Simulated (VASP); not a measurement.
# Zn3Pd (I4/mmm) in VASP: single point with PBEsol

Aim: the single point of Zn3Pd with PBEsol.

All numbers are computed with VASP 6.6.1; they aren't measurements. Logs are shortened: lines on timing, memory, paths and dates and some standing lists are left out, and cuts for length are marked.

## (1) The structure

Symmetry: I4/mmm, No. 139, tetragonal system. Conventional cell: a = 3.711 Å, b = 3.711 Å, c = 8.086 Å, α = 90.00°, β = 90.00°, γ = 90.00°. Zn (site symmetry -4m2) is surrounded by 8 Zn at 2.62 to 2.74 Å and 4 Pd at 2.74 Å. Around Zn (site symmetry 4/mmm) lie 4 Pd at 2.62 Å and 8 Zn at 2.74 Å. Around Pd (site symmetry 4/mmm) lie 12 Zn at 2.62 to 2.74 Å.

The cell comes from a database or a generator and needn't be the stable form of this composition.

## (2) Single point, PBEsol

The input, INCAR:

```
SYSTEM = Zn3Pd
  PREC = Accurate
  ENCUT = 520
  EDIFF = 1E-6
  ISMEAR = 1
  SIGMA = 0.1
  LREAL = .False.
  LASPH = .True.
  NELM = 60
  ALGO = Normal
  ISIF = 2
  LWAVE = .False.
  LCHARG = .False.
  GGA = PS
  NBANDS = 31
```

The input, KPOINTS:

```
Automatic mesh
0
Gamma
  8 8 8
  0 0 0
```

The input, POSCAR:

```
Zn3Pd
1.0
   -1.8553260000      1.8553260000      4.0429790000
    1.8553260000     -1.8553260000      4.0429790000
    1.8553260000      1.8553260000     -4.0429790000
Zn Pd
3 1
Direct
    0.7500000000      0.2500000000      0.5000000000
    0.2500000000      0.7500000000      0.5000000000
    0.5000000000      0.5000000000      0.0000000000
    0.0000000000      0.0000000000      0.0000000000
```

Potentials or basis: VASP PAW PBE potentials, release 64 (Zn, Pd).

The run is started by

```console
cat potpaw_PBE.64/Zn/POTCAR potpaw_PBE.64/Pd/POTCAR > POTCAR
mpirun -np 1 vasp_std > vasp.out
```

OUTCAR:

```text
SYSTEM = Zn3Pd
   PREC = Accurate
   ENCUT = 520
   EDIFF = 1E-6
   ISMEAR = 1
   LREAL = .False.
   LASPH = .True.
   NELM = 60
   ISIF = 2
   GGA = PS

 ion  position               nearest neighbor table
   1  0.750  0.250  0.500-   2 2.62   2 2.62   2 2.62   2 2.62   4 2.74   3 2.74   4 2.74   4 2.74
                             3 2.74   3 2.74   4 2.74   3 2.74
   2  0.250  0.750  0.500-   1 2.62   1 2.62   1 2.62   1 2.62   4 2.74   3 2.74   4 2.74   3 2.74
                             4 2.74   4 2.74   3 2.74   3 2.74
   3  0.500  0.500  0.000-   4 2.62   4 2.62   4 2.62   4 2.62   2 2.74   1 2.74   2 2.74   1 2.74
                             2 2.74   2 2.74   1 2.74   1 2.74
   4  0.000  0.000  0.000-   3 2.62   3 2.62   3 2.62   3 2.62   2 2.74   1 2.74   2 2.74   2 2.74
                             1 2.74   1 2.74   2 2.74   1 2.74

  LATTYP: Found a body centered tetragonal cell.
 ALAT       =     3.7106520000
 C/A-ratio  =     2.1791205427

  Lattice vectors:

 A1 = (  -1.8553260000,   1.8553260000,   4.0429790000)
 A2 = (   1.8553260000,  -1.8553260000,   4.0429790000)
 A3 = (   1.8553260000,   1.8553260000,  -4.0429790000)

Analysis of symmetry for initial positions (statically):
=====================================================================
 Subroutine PRICEL returns:
 Original cell was already a primitive cell.

 Routine SETGRP: Setting up the symmetry group for a
 body centered tetragonal supercell.

 Subroutine GETGRP returns: Found 16 space group operations
 (whereof 16 operations were pure point group operations)
 out of a pool of 16 trial point group operations.

The static configuration has the point symmetry D_4h.

Analysis of symmetry for dynamics (positions and initial velocities):
=====================================================================
 Subroutine PRICEL returns:
 Original cell was already a primitive cell.

 Routine SETGRP: Setting up the symmetry group for a
 body centered tetragonal supercell.

 Subroutine GETGRP returns: Found 16 space group operations
 (whereof 16 operations were pure point group operations)
 out of a pool of 16 trial point group operations.

The dynamic configuration has the point symmetry D_4h.

 Subroutine INISYM returns: Found 16 space group operations
 (whereof 16 operations are pure point group operations),
 and found     1 'primitive' translations

----------------------------------------------------------------------------------------

                                     Primitive cell

  volume of cell :      55.6675

  direct lattice vectors                    reciprocal lattice vectors
    -1.855326000  1.855326000  4.042979000     0.000000000  0.269494418  0.123671184
     1.855326000 -1.855326000  4.042979000     0.269494418  0.000000000  0.123671184
     1.855326000  1.855326000 -4.042979000     0.269494418  0.269494418  0.000000000

  length of vectors
     4.819766418  4.819766418  4.819766418     0.296516109  0.296516109  0.381122660

  position of ions in fractional coordinates (direct lattice)
     0.750000000  0.250000000  0.500000000
     0.250000000  0.750000000  0.500000000
     0.500000000  0.500000000  0.000000000
     0.000000000  0.000000000  0.000000000

  ion indices of the primitive-cell ions
   primitive index   ion index
                 1           1
                 2           2
                 3           3
                 4           4

----------------------------------------------------------------------------------------

 KPOINTS: Automatic mesh

Automatic generation of k-mesh.
 Grid dimensions read from file:
 generate k-points for:    8    8    8

 Generating k-lattice:

  Cartesian coordinates                     Fractional coordinates (reciprocal lattice)
     0.000000000  0.033686802  0.015458898     0.125000000  0.000000000 -0.000000000
     0.033686802  0.000000000  0.015458898     0.000000000  0.125000000 -0.000000000
     0.033686802  0.033686802  0.000000000     0.000000000  0.000000000  0.125000000

  Length of vectors
     0.037064514  0.037064514  0.047640333

  Shift w.r.t. Gamma in fractional coordinates (k-lattice)
     0.000000000  0.000000000  0.000000000

 Subroutine IBZKPT returns following result:
 ===========================================

 Found     59 irreducible k-points:

 Following reciprocal coordinates:
            Coordinates               Weight
  0.000000  0.000000  0.000000      1.000000
  0.125000 -0.000000  0.000000      8.000000
  0.250000 -0.000000  0.000000      8.000000
  0.375000 -0.000000  0.000000      8.000000
  0.500000 -0.000000  0.000000      4.000000
  0.125000  0.125000  0.000000      8.000000
[... 16 lines left out ...]
  0.250000  0.125000  0.125000     16.000000
  0.375000  0.125000  0.125000      8.000000
 [... further k-points ...]
   k-points           NKPTS =     59   k-points in BZ     NKDIM =     59   number of bands    NBANDS=     31
   number of dos      NEDOS =    301   number of ions     NIONS =      4
   total plane-waves  NPLWV =  46656
   dimension x,y,z NGX =    36 NGY =   36 NGZ =   36
   dimension x,y,z NGXF=    72 NGYF=   72 NGZF=   72
   ions per type =               3   1
   NGX,Y,Z   is equivalent  to a cutoff of  12.42, 12.42, 12.42 a.u.
   NGXF,Y,Z  is equivalent  to a cutoff of  24.83, 24.83, 24.83 a.u.
 SYSTEM =  Zn3Pd
   PREC   = accura    normal or accurate (medium, high low for compatibility)
   ISTART =      0    job   : 0-new  1-cont  2-samecut
   ICHARG =      2    charge: 1-file 2-atom 10-const
   ISPIN  =      1    spin polarized calculation?
   LNONCOLLINEAR =      F non collinear calculations
   LSORBIT =      F    spin-orbit coupling
   LASPH  =      T    aspherical Exc in radial PAW
   ENCUT  =  520.0 eV  38.22 Ry    6.18 a.u.   8.96  8.96  8.96*2*pi/ulx,y,z
   NELM   =     60;   NELMIN=  2; NELMDL= -5     # of ELM steps
   EDIFF  = 0.1E-05   stopping-criterion for ELM
   LREAL  =      F    real-space projection
   EDIFFG = 0.1E-04   stopping-criterion for IOM
   NSW    =      0    number of steps for IOM
   IBRION =     -1    ionic relax: 0-MD 1-quasi-New 2-CG
   NFREE  =      0    steps in history (QN), initial steepest desc. (CG)
   ISIF   =      2    stress and relaxation
   ISYM   =      2    0-nonsym 1-usesym 2-fastsym
   POTIM  = 0.5000    time-step for ionic-motion
   TEBEG  =    0.0;   TEEND  =   0.0 temperature during run
   PSTRESS=    0.0 pullay stress
   NELECT =      46.0000    total number of electrons
   NUPDOWN=      -1.0000    fix difference up-down
   EMIN   =  10.00;   EMAX   =-10.00  energy-range for DOS
   EFERMI =   0.00;   METHOD = LEGACY
   ISMEAR =     1;   SIGMA  =   0.10  broadening in eV -4-tet -1-fermi 0-gaus
   EFERMI_NEDOS =   21; number of points for ismear=-14 and -15
   IALGO  =     38    algorithm
   IMIX   =      4    mixing-type and parameters
     AMIX     =   0.40;   BMIX     =  1.00
     AMIX_MAG =   1.60;   BMIX_MAG =  1.00
  volume/ion in A,a.u.               =      13.92        93.92
  Fermi-wavevector in a.u.,A,eV,Ry     =   1.536244  2.903080 32.110360  2.360045
  Thomas-Fermi vector in A             =   2.642920
   LORBIT       =      0    0 simple, 1 ext, 2 COOP (PROOUT), +10 PAW based schemes
   GGA     = PS    functional components
   LHFCALC =     F    Hartree Fock is set to
   AEXX    =    0.0000 exact exchange contribution
   IVDW    =     0    specifies the selected vdW correction
   LEPSILON=     F    determine dielectric tensor
   LRPA    =     F    only Hartree local field effects (RPA)
 non-spin polarized calculation
 Methfessel and Paxton  Order N= 1 SIGMA  =   0.10
  energy-cutoff  :      520.00
  volume of cell :       55.67
 maximum number of plane-waves:      1517
   NGX = 17   NGY = 17   NGZ = 17

 number of electron      46.0000021 magnetization

 Free energy of the ion-electron system (eV)
  ---------------------------------------------------
  ext. energy  EPLUGINS =         0.00000000
  ---------------------------------------------------
  free energy    TOTEN  =       -12.17671679 eV

  energy without entropy =      -12.17588668  energy(sigma->0) =      -12.17644008

 E-fermi :   5.1687     XC(G=0): -12.5768

 val. band max:        5.1298210621   @ k =  -0.3750  -0.3750   0.2500
 cond. band min:       5.1880554171   @ k =  -0.2500  -0.3750   0.2500
 fundamental gap:      0.0582343549
 Fermi energy:         5.1687095079

 k-point     1 :       0.0000    0.0000    0.0000
  band No.  band energies     occupation
      1      -5.0602      2.00000
      2      -2.9599      2.00000
      3      -2.9189      2.00000
      4      -2.7903      2.00000
      5      -2.3632      2.00000
      6      -2.3625      2.00000
[... 23 lines left out ...]
     30      12.8280      0.00000
     31      12.9761      0.00000

 k-point     2 :       0.1250   -0.0000    0.0000
  band No.  band energies     occupation
      1      -4.8407      2.00000
      2      -2.8955      2.00000
      3      -2.8724      2.00000
      4      -2.7551      2.00000
      5      -2.4351      2.00000
      6      -2.4073      2.00000
[... 23 lines left out ...]
     30      13.0271      0.00000
     31      14.5903      0.00000

 k-point     3 :       0.2500   -0.0000    0.0000
  band No.  band energies     occupation
      1      -4.2093      2.00000
      2      -2.7390      2.00000
      3      -2.7336      2.00000
      4      -2.6608      2.00000
      5      -2.4997      2.00000
      6      -2.4595      2.00000
[... 23 lines left out ...]
     30      13.9213      0.00000
     31      15.1432      0.00000

 k-point     4 :       0.3750   -0.0000    0.0000
  band No.  band energies     occupation
      1      -3.3102      2.00000
      2      -2.6143      2.00000
      3      -2.5447      2.00000
      4      -2.4978      2.00000
      5      -2.4703      2.00000
      6      -2.4417      2.00000
[... 635 lines left out ...]
     30      16.4987      0.00000
     31      16.5945      0.00000

 k-point    23 :       0.2500    0.1250    0.1250
  band No.  band energies     occupation
      1      -3.0721      2.00000
      2      -2.7295      2.00000
      3      -2.6349      2.00000
      4      -2.6236      2.00000
      5      -2.3911      2.00000
      6      -2.2710      2.00000
[... 23 lines left out ...]
     30      16.2780      0.00000
     31      17.1399      0.00000

 k-point    24 :       0.3750    0.1250    0.1250
  band No.  band energies     occupation
      1      -2.8517      2.00000
      2      -2.7730      2.00000
      3      -2.6462      2.00000
      4      -2.6068      2.00000
      5      -2.4118      2.00000
      6      -2.2782      2.00000
[... 23 lines left out ...]
     30      15.3434      0.00000
     31      16.6898      0.00000

 [... further k-points ...]
[... 5 lines left out ...]
  --------------------------------------------------------------------------------------
  -------------------------------------------------------------------------------------
  Total       -0.6537470     -0.6537470     -0.6682403      0.0000000      0.0000000      0.0000000
  in kB      -18.8156109    -18.8156109    -19.2327476      0.0000000      0.0000000      0.0000000
  external PRESSURE =     -18.9546565 kB  Pullay stress =       0.0000000 kB

 VOLUME and BASIS-vectors are now :
 -----------------------------------------------------------------------------
  energy-cutoff  :      520.00
  volume of cell :       55.67
      direct lattice vectors                 reciprocal lattice vectors
    -1.855326000  1.855326000  4.042979000     0.000000000  0.269494418  0.123671184
     1.855326000 -1.855326000  4.042979000     0.269494418  0.000000000  0.123671184
     1.855326000  1.855326000 -4.042979000     0.269494418  0.269494418  0.000000000

 POSITION                                       TOTAL-FORCE (eV/Angst)
 -----------------------------------------------------------------------------------
     -0.00000      1.85533      2.02149        -0.000000      0.000000      0.000000
      1.85533     -0.00000      2.02149         0.000000      0.000000      0.000000
      0.00000      0.00000      4.04298        -0.000000     -0.000000     -0.000000
      0.00000      0.00000      0.00000        -0.000000     -0.000000     -0.000000
 -----------------------------------------------------------------------------------
    total drift:                               -0.000000      0.000000      0.000000

  FREE ENERGIE OF THE ION-ELECTRON SYSTEM (eV)
  ---------------------------------------------------
  free  energy   TOTEN  =       -12.1767167894 eV

  energy  without entropy=      -12.1758866760  energy(sigma->0) =      -12.17644008
```

It took 76 s on 1 thread of AMD EPYC 9R45 (Zen 5), shared host; peak memory 0.22 GiB.

Results:

```yaml
Free_energy: -12.1767 eV
Pressure: -1.9 GPa
Band_gap_on_the_k_mesh: none (metal or under the smearing width)
```

Caveat: the PAW data sets were made with another functional, which shifts forces and pressure a little.
